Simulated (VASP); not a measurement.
# HgPd (Potarite) (P4/mmm) in VASP: further runs, part 2 of 2

VASP 6.6.1. Earlier steps stand in the parts before.

### 3 Single point, PBEsol

Input file INCAR:

```
SYSTEM = HgPd
  PREC = Accurate
  ENCUT = 540
  EDIFF = 1E-6
  ISMEAR = -1
  SIGMA = 0.05
  LREAL = .False.
  LASPH = .True.
  NELM = 120
  ALGO = Normal
  ISIF = 2
  LWAVE = .False.
  LCHARG = .False.
  GGA = PS
  NBANDS = 26
  GGA_COMPAT = .False.
```

Input file KPOINTS:

```
regular mesh
0
Gamma
  4 4 4
  0 0 0
```

Input file POSCAR:

```
HgPd
1.0
    3.0260000000      0.0000000000      0.0000000000
    0.0000000000      3.0260000000      0.0000000000
    0.0000000000      0.0000000000      3.7020000000
Hg Pd
1 1
Direct
    0.0000000000      0.0000000000      0.0000000000
    0.5000000000      0.5000000000      0.5000000000
```

Potentials or basis: VASP PAW PBE potentials, release 64 (Hg_sv_GW, Pd_sv_GW).

The run is started by

```console
> cat potpaw_PBE.64/Hg_sv_GW/POTCAR potpaw_PBE.64/Pd_sv_GW/POTCAR > POTCAR
> mpirun -np 1 vasp_std > vasp.out
```

OUTCAR:

```text
SYSTEM = HgPd
   PREC = Accurate
   ENCUT = 540
   EDIFF = 1E-6
   ISMEAR = -1
   LREAL = .False.
   LASPH = .True.
   NELM = 120
   ISIF = 2
   GGA = PS

 ion  position               nearest neighbor table
   1  0.000  0.000  0.000-   2 2.83   2 2.83   2 2.83   2 2.83   2 2.83   2 2.83   2 2.83   2 2.83

   2  0.500  0.500  0.500-   1 2.83   1 2.83   1 2.83   1 2.83   1 2.83   1 2.83   1 2.83   1 2.83

  LATTYP: Found a simple tetragonal cell.
 ALAT       =     3.0260000000
 C/A-ratio  =     1.2233972241

  Lattice vectors:

 A1 = (   3.0260000000,   0.0000000000,   0.0000000000)
 A2 = (   0.0000000000,   3.0260000000,   0.0000000000)
 A3 = (   0.0000000000,   0.0000000000,   3.7020000000)

Analysis of symmetry for initial positions (statically):
=====================================================================
 Subroutine PRICEL returns:
 Original cell was already a primitive cell.

 Routine SETGRP: Setting up the symmetry group for a
 simple tetragonal supercell.

 Subroutine GETGRP returns: Found 16 space group operations
 (whereof 16 operations were pure point group operations)
 out of a pool of 16 trial point group operations.

The static configuration has the point symmetry D_4h.

Analysis of symmetry for dynamics (positions and initial velocities):
=====================================================================
 Subroutine PRICEL returns:
 Original cell was already a primitive cell.

 Routine SETGRP: Setting up the symmetry group for a
 simple tetragonal supercell.

 Subroutine GETGRP returns: Found 16 space group operations
 (whereof 16 operations were pure point group operations)
 out of a pool of 16 trial point group operations.

The dynamic configuration has the point symmetry D_4h.

 Subroutine INISYM returns: Found 16 space group operations
 (whereof 16 operations are pure point group operations),
 and found     1 'primitive' translations

----------------------------------------------------------------------------------------

                                     Primitive cell

  volume of cell :      33.8980

  direct lattice vectors                    reciprocal lattice vectors
     3.026000000  0.000000000  0.000000000     0.330469266  0.000000000  0.000000000
     0.000000000  3.026000000  0.000000000     0.000000000  0.330469266  0.000000000
     0.000000000  0.000000000  3.702000000     0.000000000  0.000000000  0.270124257

  length of vectors
     3.026000000  3.026000000  3.702000000     0.330469266  0.330469266  0.270124257

  position of ions in fractional coordinates (direct lattice)
     0.000000000  0.000000000  0.000000000
     0.500000000  0.500000000  0.500000000

  ion indices of the primitive-cell ions
   primitive index   ion index
                 1           1
                 2           2

----------------------------------------------------------------------------------------

 KPOINTS: regular mesh

Automatic generation of k-mesh.
 Grid dimensions read from file:
 generate k-points for:    4    4    4

 Generating k-lattice:

  Cartesian coordinates                     Fractional coordinates (reciprocal lattice)
     0.082617317  0.000000000  0.000000000     0.250000000  0.000000000  0.000000000
     0.000000000  0.082617317  0.000000000     0.000000000  0.250000000  0.000000000
     0.000000000  0.000000000  0.067531064     0.000000000  0.000000000  0.250000000

  Length of vectors
     0.082617317  0.082617317  0.067531064

  Shift w.r.t. Gamma in fractional coordinates (k-lattice)
     0.000000000  0.000000000  0.000000000

 Subroutine IBZKPT returns following result:
 ===========================================

 Found     18 irreducible k-points:

 Following reciprocal coordinates:
            Coordinates               Weight
  0.000000  0.000000  0.000000      1.000000
  0.250000  0.000000  0.000000      4.000000
  0.500000  0.000000  0.000000      2.000000
  0.250000  0.250000  0.000000      4.000000
  0.500000  0.250000  0.000000      4.000000
  0.500000  0.500000  0.000000      1.000000
[... 10 lines left out ...]
  0.500000  0.250000  0.500000      4.000000
  0.500000  0.500000  0.500000      1.000000
   k-points           NKPTS =     18   k-points in BZ     NKDIM =     18   number of bands    NBANDS=     26
   number of dos      NEDOS =    301   number of ions     NIONS =      2
   total plane-waves  NPLWV =  16128
   dimension x,y,z NGX =    24 NGY =   24 NGZ =   28
   dimension x,y,z NGXF=    48 NGYF=   48 NGZF=   56
   ions per type =               1   1
   NGX,Y,Z   is equivalent  to a cutoff of  13.19, 13.19, 12.57 a.u.
   NGXF,Y,Z  is equivalent  to a cutoff of  26.37, 26.37, 25.15 a.u.
 SYSTEM =  HgPd
   PREC   = accura    normal or accurate (medium, high low for compatibility)
   ISTART =      0    job   : 0-new  1-cont  2-samecut
   ICHARG =      2    charge: 1-file 2-atom 10-const
   ISPIN  =      1    spin polarized calculation?
   LNONCOLLINEAR =      F non collinear calculations
   LSORBIT =      F    spin-orbit coupling
   LASPH  =      T    aspherical Exc in radial PAW
   ENCUT  =  540.0 eV  39.69 Ry    6.30 a.u.   5.73  5.73  7.01*2*pi/ulx,y,z
   NELM   =    120;   NELMIN=  2; NELMDL= -5     # of ELM steps
   EDIFF  = 0.1E-05   stopping-criterion for ELM
   LREAL  =      F    real-space projection
   EDIFFG = 0.1E-04   stopping-criterion for IOM
   NSW    =      0    number of steps for IOM
   IBRION =     -1    ionic relax: 0-MD 1-quasi-New 2-CG
   NFREE  =      0    steps in history (QN), initial steepest desc. (CG)
   ISIF   =      2    stress and relaxation
   ISYM   =      2    0-nonsym 1-usesym 2-fastsym
   POTIM  = 0.5000    time-step for ionic-motion
   TEBEG  =    0.0;   TEEND  =   0.0 temperature during run
   PSTRESS=    0.0 pullay stress
   NELECT =      38.0000    total number of electrons
   NUPDOWN=      -1.0000    fix difference up-down
   EMIN   =  10.00;   EMAX   =-10.00  energy-range for DOS
   EFERMI =   0.00;   METHOD = LEGACY
   ISMEAR =    -1;   SIGMA  =   0.05  broadening in eV -4-tet -1-fermi 0-gaus
   EFERMI_NEDOS =   21; number of points for ismear=-14 and -15
   IALGO  =     38    algorithm
   IMIX   =      4    mixing-type and parameters
     AMIX     =   0.40;   BMIX     =  1.00
     AMIX_MAG =   1.60;   BMIX_MAG =  1.00
  volume/ion in A,a.u.               =      16.95       114.38
  Fermi-wavevector in a.u.,A,eV,Ry     =   1.700636  3.213735 39.350247  2.892162
  Thomas-Fermi vector in A             =   2.780735
   LORBIT       =      0    0 simple, 1 ext, 2 COOP (PROOUT), +10 PAW based schemes
   GGA     = PS    functional components
   LHFCALC =     F    Hartree Fock is set to
   AEXX    =    0.0000 exact exchange contribution
   IVDW    =     0    specifies the selected vdW correction
   LEPSILON=     F    determine dielectric tensor
   LRPA    =     F    only Hartree local field effects (RPA)
 non-spin polarized calculation
  energy-cutoff  :      540.00
  volume of cell :       33.90
 maximum number of plane-waves:       992
 NGX is ok and might be reduce to    24
   NGX = 11   NGY = 11   NGZ = 15

 number of electron      37.9999995 magnetization

 Free energy of the ion-electron system (eV)
  ---------------------------------------------------
  ext. energy  EPLUGINS =         0.00000000
  ---------------------------------------------------
  free energy    TOTEN  =        -5.52036994 eV

  energy without entropy =       -5.50389064  energy(sigma->0) =       -5.51213029

 E-fermi :   8.4312     XC(G=0): -13.2287

 val. band max:        8.3986805322   @ k =   0.5000   0.0000   0.2500
 cond. band min:       8.4823096955   @ k =   0.5000   0.2500   0.2500
 fundamental gap:      0.0836291633
 Fermi energy:         8.4312193803

 k-point     1 :       0.0000    0.0000    0.0000
  band No.  band energies     occupation
      1    -106.8641      2.00000
      2     -75.7794      2.00000
      3     -55.1478      2.00000
      4     -55.1342      2.00000
      5     -55.1342      2.00000
      6     -41.5449      2.00000
[... 18 lines left out ...]
     25      23.4066      0.00000
     26      24.8087      0.00000
[... 470 lines left out ...]
      4     -55.1737      2.00000
      5     -55.1434      2.00000
      6     -41.5878      2.00000
[... 18 lines left out ...]
     25      15.9638      0.00000
     26      16.0210      0.00000

------------------------ aborting loop because EDIFF is reached ----------------------------------------

  FORCE on cell =-STRESS in cart. coord.  units (eV):
  Direction    XX          YY          ZZ          XY          YZ          ZX
  --------------------------------------------------------------------------------------
  -------------------------------------------------------------------------------------
  Total       -0.3351628     -0.3351628     -0.3458247      0.0000000     -0.0000000      0.0000000
  in kB      -15.8413459    -15.8413459    -16.3452784      0.0000000     -0.0000000      0.0000000
  external PRESSURE =     -16.0093234 kB  Pullay stress =       0.0000000 kB

 VOLUME and BASIS-vectors are now :
 -----------------------------------------------------------------------------
  energy-cutoff  :      540.00
  volume of cell :       33.90
      direct lattice vectors                 reciprocal lattice vectors
     3.026000000  0.000000000  0.000000000     0.330469266  0.000000000  0.000000000
     0.000000000  3.026000000  0.000000000     0.000000000  0.330469266  0.000000000
     0.000000000  0.000000000  3.702000000     0.000000000  0.000000000  0.270124257

 POSITION                                       TOTAL-FORCE (eV/Angst)
 -----------------------------------------------------------------------------------
      0.00000      0.00000      0.00000         0.000000      0.000000      0.000000
      1.51300      1.51300      1.85100         0.000000      0.000000      0.000000
 -----------------------------------------------------------------------------------
    total drift:                                0.000000      0.000000     -0.000000

  FREE ENERGIE OF THE ION-ELECTRON SYSTEM (eV)
  ---------------------------------------------------
  free  energy   TOTEN  =        -5.5203699428 eV

  energy  without entropy=       -5.5038906387  energy(sigma->0) =       -5.51213029
```

OSZICAR:

```text
N       E                     dE             d eps       ncg     rms          rms(c)
DAV:   1     0.881540292168E+03    0.88154E+03   -0.22657E+04   936   0.218E+03
DAV:   2     0.749504553308E+02   -0.80659E+03   -0.77036E+03   936   0.916E+02
DAV:   3    -0.384449013533E+01   -0.78795E+02   -0.76924E+02  1446   0.286E+02
DAV:   4    -0.661300259160E+01   -0.27685E+01   -0.27534E+01  1338   0.713E+01
DAV:   5    -0.679019595099E+01   -0.17719E+00   -0.17717E+00  1450   0.154E+01    0.580E+01
DAV:   6    -0.582778379043E+01    0.96241E+00   -0.79139E+00  1316   0.397E+01    0.195E+01
DAV:   7    -0.572492702273E+01    0.10286E+00   -0.29832E+00  1380   0.363E+01    0.189E+01
DAV:   8    -0.552101633404E+01    0.20391E+00   -0.59561E-01  1354   0.125E+01    0.173E+00
DAV:   9    -0.552050906200E+01    0.50727E-03   -0.37260E-02  1438   0.278E+00    0.530E-01
DAV:  10    -0.552045019435E+01    0.58868E-04   -0.13368E-03  1394   0.428E-01    0.499E-01
DAV:  11    -0.552042482298E+01    0.25371E-04   -0.30190E-04  1240   0.377E-01    0.916E-02
DAV:  12    -0.552036898901E+01    0.55834E-04   -0.18208E-04  1304   0.228E-01    0.507E-02
DAV:  13    -0.552036994284E+01   -0.95384E-06   -0.88764E-06  1182   0.324E-02
   1 F= -.55203699E+01 E0= -.55121303E+01  d E =-.164793E-01
```

stdout:

```text
POSCAR found type information on POSCAR HgPd
 POSCAR found :  2 types and       2 ions
 scaLAPACK will be used
 -----------------------------------------------------------------------------
|                                                                             |
|                                                                             |
|     You enforced a specific xc type in the INCAR file but a different       |
|     I HOPE YOU KNOW WHAT YOU ARE DOING!                                     |
|                                                                             |
 -----------------------------------------------------------------------------

 LDA part: xc-table for (Slater+PW92), standard interpolation
 POSCAR, INCAR and KPOINTS ok, starting setup
 FFT: planning ... GRIDC
 FFT: planning ... GRID_SOFT
 FFT: planning ... GRID
 WAVECAR not read
 entering main loop
```

Run time: 13 s. Hardware: 1 thread of AMD EPYC 9R45 (Zen 5), shared host; peak memory 0.14 GiB.

What came out:

```yaml
Free_energy: -5.5204 eV
Pressure: -1.6 GPa
Band_gap_on_the_k_mesh: zero (band 19 reaches 10.81 eV, above the bottom of band 20 at 6.82 eV)
```

Caveat: the k points lie up to 0.52 Å⁻¹ apart; the PAW data sets were made with another functional, which shifts forces and pressure a little; spin-orbit coupling is left out, which moves the levels of the heavy elements.

### 4 Single point, BLYP

Input file INCAR:

```
AGGAC = 1.0
AGGAX = 1.0
ALDAC = 0.0
ALDAX = 1.0
ALGO = Normal
EDIFF = 1E-6
ENCUT = 540
GGA = B5
GGA_COMPAT = F
ISIF = 2
ISMEAR = -1
LASPH = T
LCHARG = F
LREAL = F
LWAVE = F
NBANDS = 26
NELM = 120
PREC = Accurate
SIGMA = 0.05
```

Input file KPOINTS:

```
k-points
0
Gamma
  4 4 4
```

POSCAR is that of step 3.

The run is started by

```console
> cat potpaw_PBE.64/Hg_sv_GW/POTCAR potpaw_PBE.64/Pd_sv_GW/POTCAR > POTCAR
> mpirun -np 1 vasp_std > vasp.out
```

Run time: 25 s. Hardware: 1 thread of AMD EPYC 9R45 (Zen 5), shared host; peak memory 0.14 GiB.

Results (log left out):

- Free energy: -2.5797 eV
- Pressure: 17.4 GPa
- Band gap on the k mesh: zero (band 19 reaches 11.55 eV, above the bottom of band 20 at 7.54 eV)

Stress tensor (GPa, compression positive):
```
17.07  0.00  0.00
 0.00 17.07  0.00
 0.00  0.00 17.98
```

Levels at points of the mesh, in eV from the Fermi level:
```csv
k point,band 15,band 16,band 17,band 18,band 19,band 20,band 21,band 22,band 23,band 24
"(0.00, 0.00, 0.00)",-3.46,-2.82,-1.61,-1.61,-1.51,2.77,8.17,8.17,8.43,15.19
"(0.50, 0.00, 0.00)",-3.66,-3.55,-3.53,-2.58,-2.07,0.16,10.06,10.20,11.09,11.23
"(0.50, 0.50, 0.00)",-1.85,-1.75,-1.75,-0.96,0.11,0.11,3.09,6.42,10.28,10.87
"(0.00, 0.00, 0.50)",-5.36,-3.89,-2.47,-2.47,-1.92,-1.69,12.81,12.81,14.41,14.52
"(0.50, 0.00, 0.50)",-3.11,-1.82,-1.59,-1.47,-1.27,-0.66,1.90,4.48,13.46,13.89
"(0.50, 0.50, 0.50)",-4.09,-4.09,-1.78,-0.95,1.47,5.53,5.53,6.60,6.60,6.84
```

Caveat: the k points lie up to 0.52 Å⁻¹ apart; the PAW data sets were made with another functional, which shifts forces and pressure a little; spin-orbit coupling is left out, which moves the levels of the heavy elements.

### 5 Summary

```tsv
level	potentials or basis	gap on the mesh (eV)	pressure (GPa)
LDA	VASP PAW LDA potentials, release 64 (Hg_sv_GW, Pd_sv_GW)	none	-5.8
PBEsol	VASP PAW PBE potentials, release 64 (Hg_sv_GW, Pd_sv_GW)	none	-1.6
BLYP	VASP PAW PBE potentials, release 64 (Hg_sv_GW, Pd_sv_GW)	none	17.4
```

Alike in all rows: task single point; no spin polarisation; cell as given; k mesh 4 × 4 × 4; cutoff (eV) 540; smearing fermi-dirac 0.05 eV.

Caveats: all runs use coarse meshes; spin-orbit coupling is left out, which moves the levels of the heavy elements; the PAW data sets were made with another functional, which shifts forces and pressure a little (some runs).

Absolute energies hang on the potentials; compare differences alone.
